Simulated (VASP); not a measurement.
**LaP: RPA correlation energy with PBE**

LaP:

```
CELL_PARAMETERS angstrom
0.00000 3.01250 3.01250
3.01250 0.00000 3.01250
3.01250 3.01250 0.00000
ATOMIC_POSITIONS crystal
La 0.00000 0.00000 0.00000
P 0.50000 0.50000 0.50000
```

```
Program                         : VASP 6.6.1
Task                            : RPA correlation energy
Functional                      : PBE
Potentials or basis             : VASP PAW PBE potentials, release 64 (La_GW, P_GW)
Cutoff                          : 400 eV
k mesh                          : 4 × 4 × 4
Occupations                     : gaussian, width 0.05 eV
Spin                            : no spin polarisation
Cutoff of the response function : 250
Frequency points                : 12
Further INCAR settings          : ALGO = ACFDT; EDIFF = 1e-08; NBANDS = 1003
```

| Property | Result |
| --- | --- |
| Band gap on the k mesh, mean-field level | none (metal or under the smearing width) |
| RPA correlation energy | -12.518 eV/atom |
| RPA total energy per cell | -46.271 eV |
| RPA correlation energy per cell | -25.037 eV |

Levels at points of the mesh, in eV from the Fermi level:
| k point | band 5 | band 6 | band 7 | band 8 | band 9 | band 10 | band 11 | band 12 |
| --- | --- | --- | --- | --- | --- | --- | --- | --- |
| (0.00, 0.00, 0.00) | -9.18 | 0.08 | 0.08 | 0.08 | 1.80 | 1.80 | 1.80 | 2.64 |
| (0.50, 0.00, 0.00) | -7.69 | -3.05 | -1.67 | -1.67 | 2.47 | 2.75 | 2.75 | 3.04 |
| (0.50, 0.50, 0.00) | -8.80 | -0.89 | -0.13 | -0.13 | -0.08 | 2.89 | 2.97 | 3.00 |

Run time: 57 min on 1 thread of Intel(R) Xeon(R) Platinum 8488C (Sapphire Rapids), on a shared host, peak memory 1.3 GiB.

Caveat: the k mesh is coarse (spacing up to 0.45 Å⁻¹), so the values aren't converged; the ground state has no gap, which makes the many-body step unreliable. Spin-orbit coupling is left out, which matters for the levels of La.
